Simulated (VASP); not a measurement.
**A slab model of the (1 1 0) face of BiTe**

Aim: model the (1 1 0) face of BiTe by a slab and find how far its highest filled level lies below the vacuum. The start is a cell from a database of measured crystal structures.

Main program and level: VASP 6.6.1; PBE; plane waves and PAW (Bi, Te).

Report form: the programs' logs are mostly left out.

### Step 1. The starting structure

The structure is cubic, space group Fm-3m (No. 225). The conventional cell has a = 6.470 Å, b = 6.470 Å, c = 6.470 Å, α = 90.00°, β = 90.00°, γ = 90.00°. Nearest to Bi lie 6 Te at 3.23 Å. Nearest to Te lie 6 Bi at 3.23 Å. Farther neighbours and most contacts between anions are not listed.

Structure file:

```xyz
2
Lattice="0.0000 3.2350 3.2350 3.2350 0.0000 3.2350 3.2350 3.2350 0.0000" Properties=species:S:1:pos:R:3 pbc="T T T"
Bi    0.0000    0.0000    0.0000
Te    3.2350    3.2350    3.2350
```

### Step 2. The bulk reference

The surface energy counts from the bulk crystal, run with the slab's cutoff and functional on a dense mesh.

The input, INCAR:

```
SYSTEM = BiTe
PREC = Normal
ENCUT = 300
EDIFF = 1E-05
NELM = 120
ISMEAR = 0
SIGMA = 0.05
LREAL = .FALSE.
ALGO = Fast
GGA = PE
LORBIT = 11
LWAVE = .FALSE.
LCHARG = .FALSE.
KPAR = 2
```

The input, POSCAR:

```
BiTe
1.0
    0.0000000000      3.2350000000      3.2350000000
    3.2350000000      0.0000000000      3.2350000000
    3.2350000000      3.2350000000      0.0000000000
Bi Te
1 1
Direct
    0.0000000000      0.0000000000      0.0000000000
    0.5000000000      0.5000000000      0.5000000000
```

The input, KPOINTS:

```
Automatic mesh
0
Gamma
11 11 11
0 0 0
```

PAW data sets: Bi and Te (PBE family, release 64).

Run with:

```bash
$ mpirun -np 2 vasp_std
```

Wall time 3.8 s (2 MPI ranks of Intel Xeon 6975P-C (Granite Rapids), shared host); peak memory 0.25 GiB.

This run has no spin polarisation. Its electron count is odd, so without a moment it is a metal by construction. The data set Bi keeps the semicore shell frozen, which is cheaper and a little less accurate.

Numbers from this step:

- electronic cycles: 11
- electrons: 11
- free energy (TOTEN): -7.166 eV
- energy at zero smearing: -7.165 eV
- Fermi energy: 6.064 eV
- labelled metallic, from the levels on this mesh: yes

Semilocal functionals make gaps too small and can close small ones, so a metal at this level may be a semiconductor in fact.

Energy at zero smearing: -7.16520 eV.

### Step 3. Surface relaxation

System of this step: BiTe. The cell holds 10 atoms: 5 Bi and 5 Te. Its edges and angles: a = 4.575 Å, b = 6.470 Å, c = 24.150 Å, α = 90.0°, β = 90.0°, γ = 90.0°. It derives from BiTe. The (1 1 0) slab of BiTe, cut from the database cell. Vacuum lies along c.

The free atoms relax, while those held by selective dynamics keep their cut positions.

INCAR, as its differences from that of step 2:

```diff
@@ -14 +14,9 @@
 KPAR = 2
+IBRION = 2
+NSW = 40
+ISIF = 2
+EDIFFG = -0.03
+POTIM = 0.4
+IDIPOL = 3
+LDIPOL = .TRUE.
+DIPOL = 0.5 0.5 0.5
```

The input, POSCAR:

```
BiTe
1.0
    4.5749808743      0.0000000000      0.0000000000
    0.0000000000      6.4700000000      0.0000000000
    0.0000000000      0.0000000000     24.1499617486
Bi Te
5 5
Selective dynamics
Direct
    0.5000000000      0.5000000000      0.3105595000  F F F
    0.0000000000      0.0000000000      0.4052797500  F F F
    0.5000000000      0.5000000000      0.5000000000  T T T
    0.0000000000      0.0000000000      0.5947202500  T T T
    0.5000000000      0.5000000000      0.6894405000  T T T
    0.5000000000      0.0000000000      0.3105595000  F F F
    0.0000000000      0.5000000000      0.4052797500  F F F
    0.5000000000      0.0000000000      0.5000000000  T T T
    0.0000000000      0.5000000000      0.5947202500  T T T
    0.5000000000      0.0000000000      0.6894405000  T T T
```

The input, KPOINTS:

```
Automatic mesh
0
Gamma
6 4 1
0 0 0
```

Run with:

```bash
$ mpirun -np 2 vasp_std
```

Elapsed: 4.7 min, on 2 MPI ranks; peak memory 0.61 GiB; 9.4 min of CPU time.

The run keeps the 4 symmetry operations of its start, so it cannot find a distortion of lower symmetry.

Relaxation path:

| step | energy less that of the first step (eV) | largest force (eV/Å) |
| --- | --- | --- |
| 1 | 0.0000 | 0.8406 |
| 2 | -0.0501 | 0.6779 |
| 3 | -0.1308 | 0.1725 |
| 4 | -0.1322 | 0.1347 |
| 5 | -0.1322 | 0.1434 |
| 6 | -0.1336 | 0.1094 |
| 7 | -0.1359 | 0.0783 |
| 8 | -0.1360 | 0.0981 |
| 9 | -0.1372 | 0.0831 |
| 10 | -0.1399 | 0.0507 |
| 11 | -0.1415 | 0.0458 |
| 12 | -0.1416 | 0.0406 |
| 13 | -0.1422 | 0.0091 |

The atoms that moved most (Å):

| atom | dx | dy | dz | length |
| --- | --- | --- | --- | --- |
| Te9 | 0.000 | 0.000 | 0.192 | 0.192 |
| Bi4 | 0.000 | 0.000 | 0.171 | 0.171 |
| Te10 | 0.000 | 0.000 | -0.085 | 0.085 |
| Bi5 | 0.000 | 0.000 | 0.070 | 0.070 |
| Bi3 | 0.000 | 0.000 | 0.064 | 0.064 |
| Te8 | 0.000 | 0.000 | 0.007 | 0.007 |

The relaxed structure:

```xyz
10
Lattice="4.5750 0.0000 0.0000 0.0000 6.4700 0.0000 0.0000 0.0000 24.1500" Properties=species:S:1:pos:R:3
Bi    2.2875    3.2350    7.5000
Bi    0.0000    0.0000    9.7875
Bi    2.2875    3.2350   12.1386
Bi    0.0000    0.0000   14.5332
Bi    2.2875    3.2350   16.7202
Te    2.2875    0.0000    7.5000
Te    0.0000    3.2350    9.7875
Te    2.2875    0.0000   12.0819
Te    0.0000    3.2350   14.5546
Te    2.2875    0.0000   16.5652
```

Numbers from this step:

| Quantity | Value |
| --- | --- |
| electronic cycles | 102 |
| electrons | 55 |
| free energy (TOTEN) | -34.78 eV |
| energy at zero smearing | -34.78 eV |
| Fermi energy | 0.6248 eV |
| dipole moment | 0, 0, -0.02591 e·Å |

The run ended after 13 ionic steps, 0.142 eV below its first step, once the forces on the free atoms met EDIFFG = -0.03.

Only the dipole across the slab is computed (IDIPOL = 3); zeros along the plane are no results.

VASP counts the dipole in electrons times Å, so a positive number points the physical dipole along −c.

### Step 4. Potential and states of the slab

A static run writes the electrostatic potential without exchange and correlation (LVHAR), which is flat in the vacuum and gives the level to count from. The dipole correction cancels the field that unlike faces would set up across the vacuum.

The input, INCAR:

```
SYSTEM = BiTe
PREC = Normal
ENCUT = 300
EDIFF = 1E-06
NELM = 120
ISMEAR = 0
SIGMA = 0.05
LREAL = .FALSE.
ALGO = Fast
GGA = PE
LORBIT = 11
LWAVE = .FALSE.
LCHARG = .TRUE.
IDIPOL = 3
LDIPOL = .TRUE.
DIPOL = 0.5 0.5 0.502
LVHAR = .TRUE.
LVACPOTAV = .TRUE.
LELF = .TRUE.
NEDOS = 1500
```

The input, POSCAR:

```
BiTe
1.0
    4.5749808743      0.0000000000      0.0000000000
    0.0000000000      6.4700000000      0.0000000000
    0.0000000000      0.0000000000     24.1499617486
Bi Te
5 5
Direct
    0.5000000000      0.5000000000      0.3105595000
    0.0000000000      0.0000000000      0.4052797500
    0.5000000000      0.5000000000      0.5026334615
    0.0000000000      0.0000000000      0.6017896396
    0.5000000000      0.5000000000      0.6923484857
    0.5000000000      0.0000000000      0.3105595000
    0.0000000000      0.5000000000      0.4052797500
    0.5000000000      0.0000000000      0.5002846729
    0.0000000000      0.5000000000      0.6026752973
    0.5000000000      0.0000000000      0.6859292029
```

KPOINTS is that of step 3.

Run with:

```bash
$ mpirun -np 2 vasp_std
```

Elapsed: 81 s, on 2 MPI ranks; peak memory 0.44 GiB; 2.7 min of CPU time.

Numbers from this step:

```
electronic cycles                          : 28
Fermi energy                               : 0.6249 eV
DOS at the Fermi level                     : 8.222 states/eV/cell
dipole moment                              : 0, 0, -0.02514 e·Å
vacuum levels                              : 4.768, 4.922 eV
work functions of the upper and lower face : 4.143, 4.297 eV
```

The density of states has structure finer than the step of the table below, so its rows give means over 0.5 eV, whole bins alone (the curve runs from -12.0 to 0.613 eV). Peaks (eV: height): total -3.39: 15.1, -2.48: 14.8, -1.89: 16.5, -0.11: 16.1; Bi s -10.88: 7.44, -10.72: 4.72, -10.34: 4.81, -10.19: 4.67; Bi p -0.30: 5.05, -0.11: 7.52, 0.12: 5.70, 0.49: 5.01; Te s -11.54: 3.27, -11.38: 5.00, -11.06: 4.60, -10.19: 2.87; Te p -3.02: 4.25, -2.48: 4.64, -1.89: 5.95, -1.61: 4.57.

The density of states by energy, zero at the Fermi level; means over each step; values in states/eV/cell:

| energy (eV) | total | Bi s | Bi p | Te s | Te p |
| --- | --- | --- | --- | --- | --- |
| -11.5 | 7.44 | 2.16 | 0.109 | 3.13 | 0.0366 |
| -11.0 | 6.39 | 2.89 | 0.0679 | 1.93 | 0.0564 |
| -10.5 | 5.84 | 3.07 | 0.0617 | 1.49 | 0.0618 |
| -10.0 | 5.35 | 2.57 | 0.0588 | 1.66 | 0.0476 |
| -9.5 | 3.39 | 1.57 | 0.0421 | 1.16 | 0.0320 |
| -9.0 | 1.45 | 0.682 | 0.0164 | 0.527 | 0.0125 |
| -8.5 | 0.582 | 0.283 | 0.00358 | 0.221 | 0.00275 |
| -8.0 | 8.5e-5 | 4.1e-5 | 0 | 3.4e-5 | 0 |
| -7.5 | 0 | 0 | 0 | 0 | 0 |
| -7.0 | 0 | 0 | 0 | 0 | 0 |
| -6.5 | 0 | 0 | 0 | 0 | 0 |
| -6.0 | 0 | 0 | 0 | 0 | 0 |
| -5.5 | 0.298 | 0 | 0.0747 | 0 | 0.0643 |
| -5.0 | 2.74 | 0.00894 | 0.669 | 0.00786 | 0.604 |
| -4.5 | 4.06 | 0.0312 | 0.974 | 0.0228 | 0.930 |
| -4.0 | 7.12 | 0.0628 | 1.69 | 0.0401 | 1.74 |
| -3.5 | 9.66 | 0.0997 | 2.25 | 0.0600 | 2.55 |
| -3.0 | 9.82 | 0.133 | 2.19 | 0.0702 | 2.76 |
| -2.5 | 9.10 | 0.176 | 1.79 | 0.0776 | 2.82 |
| -2.0 | 9.40 | 0.235 | 1.19 | 0.0667 | 3.31 |
| -1.5 | 7.43 | 0.297 | 0.521 | 0.0280 | 2.87 |
| -1.0 | 0.566 | 0.0175 | 0.113 | 0.0137 | 0.151 |
| -0.5 | 4.57 | 0.0185 | 2.28 | 0.158 | 0.195 |
| 0.0 | 8.72 | 0.0791 | 4.05 | 0.242 | 0.835 |

The planar average of the electrostatic potential oscillates, so the rows of the table below give means over windows of 2.35 Å about each position, cut where the curve ends. Its maxima inside the range that stand out by 2 % of the span (Å: eV): 8.6: -0.0263, 11.0: 0.106, 13.3: 0.602, 15.5: -1.59. Its minima: 7.5: -11.2, 9.8: -11.6, 12.1: -11.3, 14.5: -11.7, 16.7: -11.4.

Zero at the Fermi level. Table of planar average of the electrostatic potential by height; means over each step:

| height (Å) | planar average of the electrostatic potential (eV) |
| --- | --- |
| 1.18 | 4.29 |
| 3.53 | 4.29 |
| 5.88 | 2.05 |
| 8.23 | -5.89 |
| 10.58 | -5.95 |
| 12.93 | -5.28 |
| 15.28 | -7.30 |
| 17.63 | -2.04 |
| 19.98 | 4.11 |
| 22.33 | 4.14 |

Density of states in the PAW spheres, an atom over height of the layer and energy from the Fermi level.

Values in states/eV, 22 rows by 7 columns, each cell a mean:
```
0.47 0.38 0.31 0.55 0.26 0.21 0.67
0.90 0.36 0.67 0.40 0.25 0.26 1.35
0.45 0.19 0.48 0.32 0.11 0.12 0.73
0.10 0.03 0.09 0.10 0.03 0.00 0.16
0.23 0.03 0.11 0.02 0.00 0.10 0.02
0.67 0.25 0.52 0.20 0.15 0.67 0.17
0.59 0.57 0.55 0.39 0.59 0.89 0.28
0.41 0.55 0.29 0.45 0.66 0.62 0.33
0.50 0.52 0.39 0.41 0.66 0.58 0.47
0.50 0.59 0.57 0.46 0.62 0.60 0.54
0.34 0.58 0.39 0.60 0.70 0.43 0.40
0.32 0.51 0.46 0.51 0.48 0.44 0.37
0.09 0.31 0.29 0.44 0.38 0.20 0.18
0.07 0.22 0.22 0.29 0.24 0.14 0.13
0.04 0.11 0.10 0.15 0.12 0.07 0.07
0.00 0.02 0.02 0.04 0.04 0.02 0.02
0.00 0.00 0.00 0.00 0.00 0.00 0.00
0.00 0.00 0.00 0.00 0.00 0.00 0.00
0.00 0.00 0.00 0.00 0.00 0.00 0.00
0.00 0.00 0.00 0.00 0.00 0.00 0.00
0.00 0.00 0.00 0.00 0.00 0.00 0.00
0.00 0.00 0.00 0.00 0.00 0.00 0.00
```
Columns: height of the layer (Å) from 7.5 to 16.7 (not evenly spaced); rows upwards: energy from the Fermi level (eV) from -7.9 to 0.5.

Force by atom:

| atom | x (eV/Å) | y (eV/Å) | z (eV/Å) | size |
| --- | --- | --- | --- | --- |
| Bi1 | 0.000 | 0.000 | 0.302 | 0.302 |
| Bi2 | 0.000 | 0.000 | -0.630 | 0.630 |
| Bi3 | 0.000 | 0.000 | -0.002 | 0.002 |
| Bi4 | 0.000 | 0.000 | 0.002 | 0.002 |
| Bi5 | 0.000 | 0.000 | 0.001 | 0.001 |
| Te6 | 0.000 | 0.000 | 0.603 | 0.603 |
| Te7 | 0.000 | 0.000 | -0.279 | 0.279 |
| Te8 | 0.000 | 0.000 | -0.004 | 0.004 |
| Te9 | 0.000 | 0.000 | -0.001 | 0.001 |
| Te10 | 0.000 | 0.000 | 0.008 | 0.008 |

Electrostatic potential energy in the cb plane at fractional x = 0.500, with atoms of Bi and Te within 0.2 Å of it. With pseudopotentials it is smooth inside the atoms' cores, unlike the true potential.

Values in eV, 9 rows by 16 columns, each cell a mean:
```
  5   5   5   5   5   5  -9 -59 -23   3   2 -34 -55  -3   4  -6
  5   5   5   5   5   5   2  -8   0   4   4  -2  -7   3   4   2
  5   5   5   5   5   5   2  -4   1   4   4   0  -4   3   4   3
  5   5   5   5   5   4  -8 -43 -18   3   3 -23 -41  -5   4  -2
  5   5   5   5   5   4 -16 -59 -29   3   2 -35 -57 -10   4  -6
  5   5   5   5   5   4  -4 -32 -11   4   3 -15 -30  -2   4   0
  5   5   5   5   5   5   3   0   2   4   4   2   0   3   4   3
  5   5   5   5   5   5   0 -21  -4   4   4  -8 -18   2   4   1
  5   5   5   5   5   5 -14 -64 -29   3   2 -40 -62  -5   3 -10
```
Columns run along c (16.0 Å, from fractional 0.00 to 0.66 of the cell; values clipped at the 3rd and 97th percentile), rows up along b (6.5 Å). Atoms in or near the plane, at fractional coordinates: Bi at (0.31, 0.50), Bi at (0.50, 0.50), Te at (0.31, 0.00), Te at (0.50, 0.00).

Valence density in the cb plane at fractional x = 0.500, with atoms of Bi and Te within 0.2 Å of it. It is the smooth field of the valence electrons, not physical close to the nuclei.

Ten even steps from '0' (-0.31 e/Å³) to '9' (0.50 e/Å³), each cell a mean:
```
33333333333333344698338965444589626985444579
33333333333333344689999754444569999975444468
33333333333333334568987654444456898754444456
33333333333333334456665544444445666544444445
33333333333333334455665544444445666544444444
33333333333333334456776544444456777654444445
33333333333333344577777654444457777765444456
33333333333333344676446764444567645775444457
33333333333333344676436765444567534775444457
33333333333333344577667754444567756765444456
33333333333333344567777654444456777754444445
33333333333333334456666544444445666554444445
33333333333333334455665544444445566544444444
33333333333333334456776544444456777654444445
33333333333333344579998754444468999865444457
33333333333333344699779865444579868975444569
33333333333333344797118975444589504986444579
```
Columns run along c (16.0 Å, from fractional 0.00 to 0.66 of the cell), rows up along b (6.5 Å). Atoms in or near the plane, at fractional coordinates: Bi at (0.31, 0.50), Bi at (0.50, 0.50), Te at (0.31, 0.00), Te at (0.50, 0.00).

ELF in the cb plane at fractional x = 0.500, with atoms of Bi and Te within 0.2 Å of it. It is the smooth field of the valence electrons, not physical close to the nuclei.

Values, 9 rows by 16 columns, each cell a mean:
```
0.00 0.00 0.00 0.00 0.04 0.39 0.84 0.77 0.77 0.30 0.29 0.80 0.77 0.70 0.12 0.61
0.00 0.03 0.01 0.00 0.01 0.12 0.52 0.73 0.56 0.12 0.11 0.57 0.71 0.39 0.05 0.32
0.00 0.00 0.00 0.00 0.01 0.07 0.32 0.55 0.37 0.07 0.06 0.39 0.57 0.26 0.03 0.16
0.00 0.01 0.00 0.00 0.04 0.31 0.78 0.89 0.74 0.19 0.16 0.76 0.88 0.61 0.08 0.38
0.00 0.00 0.00 0.00 0.06 0.44 0.88 0.92 0.83 0.25 0.21 0.84 0.91 0.71 0.11 0.47
0.00 0.00 0.00 0.00 0.03 0.22 0.65 0.82 0.64 0.15 0.12 0.66 0.83 0.51 0.06 0.30
0.00 0.00 0.00 0.00 0.01 0.05 0.28 0.52 0.35 0.06 0.05 0.35 0.52 0.22 0.03 0.16
0.00 0.00 0.00 0.00 0.01 0.21 0.68 0.81 0.68 0.18 0.17 0.69 0.80 0.52 0.07 0.43
0.00 0.00 0.00 0.00 0.05 0.44 0.86 0.71 0.77 0.33 0.32 0.80 0.71 0.73 0.14 0.65
```
Columns run along c (16.0 Å, from fractional 0.00 to 0.66 of the cell), rows up along b (6.5 Å). Atoms in or near the plane, at fractional coordinates: Bi at (0.31, 0.50), Bi at (0.50, 0.50), Te at (0.31, 0.00), Te at (0.50, 0.00).

The density of states is cut at 0.6 eV, since the bands computed begin to run out above.

The map of layer states is cut here 0.5 eV above the Fermi level, so it leaves out the states above that.

The vacuum level lies 4.14 eV above the Fermi level at the upper face; the two faces differ by 0.15 eV, the step that the slab's dipole of -0.025 e·Å makes.

VASP counts the dipole in electrons times Å, so a positive number points the physical dipole along −c.

The program found no field-free point at its default tolerance, but its printed level agrees with the flat part of the planar average.

On this mesh the fine structure of the density of states is sampling noise, and high empty states may be cut by the number of bands.

### Step 5. The slab in a field, field -0.1

A field across the slab, with the atoms held, gives the electronic response: the dipole changes linearly with the field, and the energy has a linear term from the slab's own dipole and a quadratic one from its polarisability.

The input, INCAR:

```
SYSTEM = BiTe
PREC = Normal
ENCUT = 300
EDIFF = 1E-06
NELM = 120
ISMEAR = 0
SIGMA = 0.05
LREAL = .FALSE.
ALGO = Fast
GGA = PE
LORBIT = 11
LWAVE = .FALSE.
LCHARG = .FALSE.
KPAR = 2
IDIPOL = 3
LDIPOL = .TRUE.
DIPOL = 0.5 0.5 0.502
EFIELD = -0.1
LVHAR = .TRUE.
```

POSCAR is that of step 4.

KPOINTS is that of step 4.

Run with:

```bash
$ mpirun -np 2 vasp_std
```

The job ended after 86 s (2 MPI ranks; peak memory 0.59 GiB).

This step gave:

```
electronic cycles       : 38
free energy (TOTEN)     : -34.80 eV
energy at zero smearing : -34.79 eV
Fermi energy            : 0.6258 eV
dipole moment           : 0, 0, -0.2251 e·Å
```

The planar average of the electrostatic potential oscillates, so the rows of the table below give means over windows of 2.35 Å about each position, cut where the curve ends. Its maxima inside the range that stand out by 2 % of the span (Å: eV): 4.8: 4.13, 8.6: -0.0249, 11.0: 0.107, 13.3: 0.600, 15.5: -1.59. Its minima: 0.4: 3.74, 7.5: -11.2, 9.8: -11.6, 12.1: -11.3, 14.5: -11.7, 16.7: -11.4.

Zero at the Fermi level. The planar average of the electrostatic potential by height; means over each step:

| height (Å) | planar average of the electrostatic potential (eV) |
| --- | --- |
| 1.18 | 3.85 |
| 3.53 | 4.05 |
| 5.88 | 2.00 |
| 8.23 | -5.89 |
| 10.58 | -5.95 |
| 12.93 | -5.28 |
| 15.28 | -7.30 |
| 17.63 | -2.02 |
| 19.98 | 4.29 |
| 22.33 | 4.56 |

(Continued in part 2 of 2.)

[Lines on the potential files, build, host, timing and source positions are cut from VASP's logs without a mark.]

[Logs are printed without paths, hosts, clocks, repeated set-up lines and the standing remarks that a program may print on its own settings, such as how far it seeks lower states.]

[Hosts, paths, dates, database ids (printed as entryN), source tags and the programs' standing remarks are cut or masked in the printed files.]

[In band tables of VASP the shares of atoms and orbitals are scaled to a sum of 1 inside the atoms' spheres.]

[Runs that stopped without an error message from VASP are left out.]
